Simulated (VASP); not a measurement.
Wanted: the native input for a VASP 6.6.1 run.

```yaml
Task: single point
Functional: PBE
Potentials_or_basis: VASP PAW PBE potentials, release 64 (Al, Ag)
Cutoff: 520 eV
k_mesh: 15 × 15 × 8
Occupations: gaussian, width 0.1 eV
Spin: no spin polarisation
Dipole_correction: no
Further_INCAR_settings: ALGO = Fast; EDIFF = 1e-06; NBANDS = 14
```

The structure of AlAg lies in POSCAR:

```
AlAg
1.0
    2.9263865524      0.0000000000      0.0000000000
   -1.4631932762      2.5343250957      0.0000000000
    0.0000000000      0.0000000000      4.4276044300
Al Ag
1 1
Direct
    0.0224630360      0.0299724767      0.5287920933
    0.6666666700      0.3333333300      0.0000000000
```

The cell comes from a database or a generator and needn't be the stable form of this composition.

The cell isn't the ideal one: one atom moved.

These files were run (other wordings do the same):

INCAR

```
SYSTEM = AlAg
PREC     = Accurate       ! precision mode
ENCUT    = 520            ! plane-wave cutoff, eV
EDIFF    = 1E-6           ! SCF threshold, eV
ISMEAR   = 0              ! smearing method
SIGMA    = 0.1            ! smearing width, eV
LREAL    = .FALSE.        ! projectors in reciprocal space
LASPH    = .TRUE.         ! aspherical terms in the spheres
NELM     = 100            ! most SCF steps
ALGO     = Fast           ! electronic algorithm
ISIF     = 2              ! what is computed and relaxed
LWAVE    = .FALSE.        ! write WAVECAR
LCHARG   = .FALSE.        ! write CHGCAR
GGA      = PE             ! functional
NBANDS   = 14             ! bands
```

KPOINTS

```
regular mesh
0
G
  15 15 8
  0 0 0
```

Potentials or basis: VASP PAW PBE potentials, release 64 (Al, Ag).

The run is started by

```bash
$ cat potpaw_PBE.64/Al/POTCAR potpaw_PBE.64/Ag/POTCAR > POTCAR
$ mpirun -np 1 vasp_std > vasp.out
```

Results of the run:

```yaml
Pressure: 3.8 GPa
Largest_force: 0.710 eV/Å
Band_gap_on_the_k_mesh: none (metal or under the smearing width)
```

Run time: 3.1 min on 1 thread of Intel(R) Xeon(R) Platinum 8488C (Sapphire Rapids), on a shared host, peak memory 0.51 GiB.
